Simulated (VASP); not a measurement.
Wanted: the native input for a VASP 6.6.1 run.

```yaml
Task: md scan
Functional: PBEsol
Potentials_or_basis: VASP PAW PBE potentials, release 64 (In_d, As)
Cutoff: 240 eV
k_mesh: 7 × 7 × 7
Occupations: gaussian, width 0.03 eV
Spin: no spin polarisation
Mode_name: optical mode at Gamma along [111]
Step_ang: 0.02
Start_ang: -0.08
Mode_mass_amu: 45.3376
Ladder: scan
Ladder_role: point
Ladder_axis: ENCUT
Ladder_value: 240
Further_INCAR_settings: ALGO = Normal; EDIFF = 1e-07; ISYM = 0; IBRION = 0; POTIM = 1; NSW = 9
```

The structure of InAs lies in POSCAR:

```
InAs
1.0
    0.0000000000      2.8773040000      2.8773040000
    2.8773040000      0.0000000000      2.8773040000
    2.8773040000      2.8773040000      0.0000000000
In As
1 1
Direct
    0.4968307050      0.4968307050      0.4968307050
    0.0048569723      0.0048569723      0.0048569723

    0.0045595125   0.0045595125   0.0045595125
   -0.0069874929  -0.0069874929  -0.0069874929
```

Measurements of this composition are mostly on another form, of space group No. 216.

The input as run:

INCAR

```
  GGA = PS
  PREC = Accurate
  ENCUT = 240
  EDIFF = 1E-7
  ALGO = Normal
  LREAL = F
  LASPH = T
  ISMEAR = 0
  SIGMA = 0.03
  ISYM = 0
  LWAVE = F
  LCHARG = F
  IBRION = 0
  SMASS = -2
  POTIM = 1
  NSW = 9
  NELMIN = 4
  KPAR = 2
```

KPOINTS

```
Automatic mesh
0
Gamma
  7 7 7
  0 0 0
```

Potentials or basis: VASP PAW PBE potentials, release 64 (In_d, As).

Run with:

```bash
$ cat potpaw_PBE.64/In_d/POTCAR potpaw_PBE.64/As/POTCAR > POTCAR
$ mpirun -np 2 vasp_std > vasp.out
```

Run time: 36 s on 2 MPI ranks on Intel(R) Xeon(R) Platinum 8375C CPU @ 2.90GHz (Ice Lake), with other jobs on the host, peak memory 0.19 GiB a rank.
